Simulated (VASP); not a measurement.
Set up this calculation in VASP 6.6.1, as the native input.

```
Task                   : single point
Functional             : LDA
Potentials or basis    : VASP PAW LDA potentials, release 64 (Ti_sv, Ag, Se)
Cutoff                 : 520 eV
k mesh                 : 7 × 7 × 7
Occupations            : methfessel-paxton, width 0.1 eV
Spin                   : no spin polarisation
Dipole correction      : no
Further INCAR settings : ALGO = Normal; EDIFF = 1e-07; NBANDS = 26
```

The structure of TiAgSe2 lies in POSCAR:

```
TiAgSe2
1.0
    1.8458510000      1.0657020000      7.3747890000
   -1.8458510000      1.0657020000      7.3747890000
    0.0000000000     -2.1314050000      7.3747890000
Ti Ag Se
1 1 2
Direct
    0.0003620000      0.0003620000      0.0003620000
    0.1511160000      0.1511160000      0.1511160000
    0.2663950000      0.2663950000      0.2663950000
    0.7368270000      0.7368270000      0.7368270000
```

The cell comes from a database or a generator and needn't be the stable form of this composition.

One way to write it, as run:

INCAR

```
SYSTEM = TiAgSe2
ALGO     = Normal         ! electronic algorithm
EDIFF    = 1E-7           ! SCF threshold, eV
ENCUT    = 520            ! plane-wave cutoff, eV
GGA      = CA             ! functional
ISIF     = 2              ! what is computed and relaxed
ISMEAR   = 1              ! smearing method
LASPH    = .True.         ! aspherical terms in the spheres
LCHARG   = .True.         ! write CHGCAR
LELF     = .True.         ! ELF
LREAL    = .False.        ! projectors in reciprocal space
LVHAR    = .True.       
LWAVE    = .False.        ! write WAVECAR
NBANDS   = 26             ! bands
NELM     = 100            ! most SCF steps
PREC     = Accurate       ! precision mode
SIGMA    = 0.1            ! smearing width, eV
```

KPOINTS

```
k-points
0
Gamma
  7 7 7
  0 0 0
```

Potentials or basis: VASP PAW LDA potentials, release 64 (Ti_sv, Ag, Se).

Run with:

```sh
$ cat potpaw_LDA.64/Ti_sv/POTCAR potpaw_LDA.64/Ag/POTCAR potpaw_LDA.64/Se/POTCAR > POTCAR
$ mpirun -np 1 vasp_std > vasp.out
```

It gave:

- Pressure: -7.3 GPa
- Largest force: 0.140 eV/Å
- Band gap on the k mesh: none (metal or under the smearing width)

It took 3 min on 1 thread of Intel(R) Xeon(R) 6975P-C (Granite Rapids), with other jobs on the host, peak memory 0.43 GiB.
